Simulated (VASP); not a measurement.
# EuSi2Ni (Cmcm) in VASP: single point with PBEsol

Aim: the single point of EuSi2Ni with PBEsol.

Program: VASP 6.6.1. These are calculated values, not measurements. Logs are shortened: lines on timing, memory, paths and dates and some standing lists are left out, and cuts for length are marked.

**1. The cell of the first run**

It takes space group Cmcm (No. 63, orthorhombic). The conventional cell has a = 4.182 Å, b = 16.567 Å, c = 4.028 Å, α = 90.00°, β = 90.00°, γ = 90.00°. Eu (site symmetry m2m) has 10 Si at 3.10 to 3.23 Å and 5 Ni at 3.15 to 3.51 Å and 6 Eu at 4.03 to 4.18 Å within 4.2 Å. Ni (site symmetry m2m) has 5 Si at 2.31 to 2.38 Å and 4 Eu at 3.15 Å within 3.2 Å. Within 3.3 Å of Si (site symmetry m2m) lie 1 Ni at 2.31 Å and 2 Si at 2.44 Å and 6 Eu at 3.10 to 3.23 Å. Within 3.2 Å of Si (site symmetry m2m) lie 4 Ni at 2.32 to 2.38 Å and 4 Si at 2.90 Å and 4 Eu at 3.10 to 3.16 Å.

**2. Single point, PBEsol, collinear spin, ferromagnetic start**

File INCAR:

```
  PREC = Accurate
  ENCUT = 600
  EDIFF = 1E-6
  ISMEAR = 0
  SIGMA = 0.1
  LREAL = F
  LASPH = T
  NELM = 200
  ALGO = Normal
  ISIF = 2
  LWAVE = F
  LCHARG = T
  ISPIN = 2
  MAGMOM = 7 7 0.8 0.8 0 0 0 0
  LORBIT = 11
  LMAXMIX = 6
  GGA = PS
  LELF = T
  LVHAR = T
  NBANDS = 49
  GGA_COMPAT = F
```

File KPOINTS:

```
regular mesh
0
Gamma
  4 4 4
```

File POSCAR:

```
EuSi2Ni
1.0
    2.0910857200     -8.2835404700      0.0000000000
    2.0910857200      8.2835404700      0.0000000000
    0.0000000000      0.0000000000      4.0276634500
Eu Ni Si
2 2 4
Direct
    0.6073643600      0.3926356400      0.7500000000
    0.3926356400      0.6073643600      0.2500000000
    0.8191567800      0.1808432200      0.7500000000
    0.1808432200      0.8191567800      0.2500000000
    0.9585252800      0.0414747200      0.7500000000
    0.0414747200      0.9585252800      0.2500000000
    0.2500868900      0.7499131100      0.7500000000
    0.7499131100      0.2500868900      0.2500000000
```

Potentials or basis: VASP PAW PBE potentials, release 64 (Eu, Ni, Si).

Started as:

```
> cat potpaw_PBE.64/Eu/POTCAR potpaw_PBE.64/Ni/POTCAR potpaw_PBE.64/Si/POTCAR > POTCAR
> mpirun -np 1 vasp_std > vasp.out
```

OUTCAR:

```text
PREC = Accurate
   ENCUT = 600
   EDIFF = 1E-6
   ISMEAR = 0
   LREAL = F
   LASPH = T
   NELM = 200
   ISIF = 2
   ISPIN = 2
   LORBIT = 11
   GGA = PS

 ion  position               nearest neighbor table
   1  0.607  0.393  0.750-   6 3.10   6 3.10   6 3.10   6 3.10   8 3.10   8 3.10   4 3.15   4 3.15
                             4 3.15   4 3.15   7 3.16   7 3.16   5 3.23   5 3.23
   2  0.393  0.607  0.250-   5 3.10   5 3.10   5 3.10   5 3.10   7 3.10   7 3.10   3 3.15   3 3.15
                             3 3.15   3 3.15   8 3.16   8 3.16   6 3.23   6 3.23
   3  0.819  0.181  0.750-   5 2.31   8 2.32   8 2.32   7 2.38   7 2.38   2 3.15   2 3.15   2 3.15
                             2 3.15
   4  0.181  0.819  0.250-   6 2.31   7 2.32   7 2.32   8 2.38   8 2.38   1 3.15   1 3.15   1 3.15
                             1 3.15
   5  0.959  0.041  0.750-   3 2.31   6 2.44   6 2.44   2 3.10   2 3.10   2 3.10   2 3.10   1 3.23
                             1 3.23
   6  0.041  0.959  0.250-   4 2.31   5 2.44   5 2.44   1 3.10   1 3.10   1 3.10   1 3.10   2 3.23
                             2 3.23
   7  0.250  0.750  0.750-   4 2.32   4 2.32   3 2.38   3 2.38   8 2.90   8 2.90   8 2.90   8 2.90
                             2 3.10   2 3.10   1 3.16   1 3.16
   8  0.750  0.250  0.250-   3 2.32   3 2.32   4 2.38   4 2.38   7 2.90   7 2.90   7 2.90   7 2.90
                             1 3.10   1 3.10   2 3.16   2 3.16

  LATTYP: Found a base centered orthorhombic cell.
 ALAT       =     4.1821714400
 B/A-ratio  =     3.9613586334
 C/A-ratio  =     0.9630555580

  Lattice vectors:

 A1 = (   2.0910857200,  -8.2835404700,   0.0000000000)
 A2 = (   2.0910857200,   8.2835404700,   0.0000000000)
 A3 = (   0.0000000000,   0.0000000000,   4.0276634500)

Analysis of symmetry for initial positions (statically):
=====================================================================
 Subroutine PRICEL returns:
 Original cell was already a primitive cell.

 Routine SETGRP: Setting up the symmetry group for a
 base centered orthorhombic supercell.

 Subroutine GETGRP returns: Found  8 space group operations
 (whereof  4 operations were pure point group operations)
 out of a pool of  8 trial point group operations.

The static configuration has the point symmetry C_2h.
 The point group associated with its full space group is D_2h.

Analysis of symmetry for dynamics (positions and initial velocities):
=====================================================================
 Subroutine PRICEL returns:
 Original cell was already a primitive cell.

 Routine SETGRP: Setting up the symmetry group for a
 base centered orthorhombic supercell.

 Subroutine GETGRP returns: Found  8 space group operations
 (whereof  4 operations were pure point group operations)
[... 178 lines left out ...]
 cond. band min:       6.3709365342   @ k =  -0.2500   0.2500   0.0000
 fundamental gap:      0.0048647407
 Fermi energy:         6.3676262795

 spin component 1

 k-point     1 :       0.0000    0.0000    0.0000
  band No.  band energies     occupation
      1     -34.4971      1.00000
      2     -34.4906      1.00000
      3     -13.3950      1.00000
      4     -13.2222      1.00000
      5     -13.1662      1.00000
      6     -13.1453      1.00000
[... 1039 lines left out ...]
     46       7.8451      0.00000
     47       9.1618      0.00000
 Fermi energy:         6.3676262795

 spin component 2

 k-point     1 :       0.0000    0.0000    0.0000
  band No.  band energies     occupation
      1     -31.5546      1.00000
      2     -31.5457      1.00000
      3     -11.3630      1.00000
      4     -11.1080      1.00000
      5     -11.0414      1.00000
      6     -11.0120      1.00000
[... 1039 lines left out ...]
     46      10.8023      0.00000
     47      10.9896      0.00000
 [bands above 47 left out]

------------------------ aborting loop because EDIFF is reached ----------------------------------------

  FORCE on cell =-STRESS in cart. coord.  units (eV):
  Direction    XX          YY          ZZ          XY          YZ          ZX
  --------------------------------------------------------------------------------------
  -------------------------------------------------------------------------------------
  Total       -4.5157854     -5.1009829     -2.8285365      0.0000000      0.0000000      0.0000000
  in kB      -51.8528786    -58.5724580    -32.4789045      0.0000000      0.0000000      0.0000000
  external PRESSURE =     -47.6347470 kB  Pullay stress =       0.0000000 kB

 VOLUME and BASIS-vectors are now :
 -----------------------------------------------------------------------------
  energy-cutoff  :      600.00
  volume of cell :      139.53
      direct lattice vectors                 reciprocal lattice vectors
     2.091085720 -8.283540470  0.000000000     0.239110236 -0.060360664  0.000000000
     2.091085720  8.283540470  0.000000000     0.239110236  0.060360664  0.000000000
     0.000000000  0.000000000  4.027663450     0.000000000  0.000000000  0.248282910

 POSITION                                       TOTAL-FORCE (eV/Angst)
 -----------------------------------------------------------------------------------
      2.09109     -1.77871      3.02075         0.000000     -0.001030     -0.000000
      2.09109      1.77871      1.00692         0.000000      0.001030      0.000000
      2.09109     -5.28750      3.02075         0.000000      0.057938      0.000000
      2.09109      5.28750      1.00692         0.000000     -0.057938     -0.000000
      2.09109     -7.59643      3.02075         0.000000      0.070329      0.000000
      2.09109      7.59643      1.00692         0.000000     -0.070329     -0.000000
      2.09109      4.14033      3.02075         0.000000     -0.062606     -0.000000
      2.09109     -4.14033      1.00692         0.000000      0.062606      0.000000
 -----------------------------------------------------------------------------------
    total drift:                                0.000000      0.000000      0.000000

  FREE ENERGIE OF THE ION-ELECTRON SYSTEM (eV)
  ---------------------------------------------------
  free  energy   TOTEN  =       -64.8146647909 eV

  energy  without entropy=      -64.7658432515  energy(sigma->0) =      -64.79025402

 total charge

# of ion       s       p       d       f       tot
--------------------------------------------------
    1        2.033   5.710   0.490   6.452  14.685
    2        2.033   5.710   0.490   6.452  14.685
    3        0.528   0.587   8.407   0.000   9.522
    4        0.528   0.587   8.407   0.000   9.522
    5        0.764   0.880   0.000   0.000   1.645
    6        0.764   0.880   0.000   0.000   1.645
    7        0.750   0.852   0.000   0.000   1.602
    8        0.750   0.852   0.000   0.000   1.602
--------------------------------------------------
tot          8.153  16.059  17.793  12.903  54.908

 magnetization (x)

# of ion       s       p       d       f       tot
--------------------------------------------------
    1       -0.010  -0.094   0.087   6.406   6.389
    2       -0.010  -0.094   0.087   6.406   6.389
    3       -0.007  -0.001  -0.005   0.000  -0.013
    4       -0.007  -0.001  -0.005   0.000  -0.013
    5       -0.010  -0.010   0.000   0.000  -0.020
    6       -0.010  -0.010   0.000   0.000  -0.020
    7       -0.007  -0.008   0.000   0.000  -0.014
    8       -0.007  -0.008   0.000   0.000  -0.014
--------------------------------------------------
tot         -0.067  -0.225   0.164  12.812  12.684
```

stdout:

```text
POSCAR found type information on POSCAR EuNiSi
 POSCAR found :  3 types and       8 ions
 scaLAPACK will be used
 -----------------------------------------------------------------------------
|                                                                             |
|                                                                             |
|     You enforced a specific xc type in the INCAR file but a different       |
|     I HOPE YOU KNOW WHAT YOU ARE DOING!                                     |
|                                                                             |
 -----------------------------------------------------------------------------

 LDA part: xc-table for (Slater+PW92), standard interpolation
 POSCAR, INCAR and KPOINTS ok, starting setup
 FFT: planning ... GRIDC
 FFT: planning ... GRID_SOFT
 FFT: planning ... GRID
 WAVECAR not read
 entering main loop
```

It took 51 min on 1 thread of Intel Xeon 8259CL, shared host; peak memory 0.72 GiB.

Results:

| Quantity | Value |
| --- | --- |
| Free energy | -64.8147 eV |
| Pressure | -4.8 GPa |
| Largest force | 0.070 eV/Å |
| Net moment | 13.36 μB per cell |
| Site moments | Eu +6.39; Ni -0.01; Si -0.02, -0.01 (each value once) μB |
| Valence electrons inside the program's atomic spheres | Eu 14.69; Ni 9.52; Si 1.65, 1.60 (each value once) |

Forces in eV/Å, atoms in the order of the input:
```
Eu   0.000 -0.001  0.000
Eu   0.000  0.001  0.000
Ni   0.000  0.058  0.000
Ni   0.000 -0.058  0.000
Si   0.000  0.070  0.000
Si   0.000 -0.070  0.000
Si   0.000 -0.063  0.000
Si   0.000  0.063  0.000
```

Stress tensor (GPa, compression positive):
```
-5.19  0.00  0.00
 0.00 -5.86  0.00
 0.00  0.00 -3.25
```

Caveat: the k points lie up to 0.39 Å⁻¹ apart; the PAW data sets were made with another functional, which shifts forces and pressure a little; spin-orbit coupling is left out, which moves the levels of the heavy elements; semilocal functionals describe open f shells poorly, which spoils levels, moments and volumes. The state reached can hang on the start; a lower one may exist.
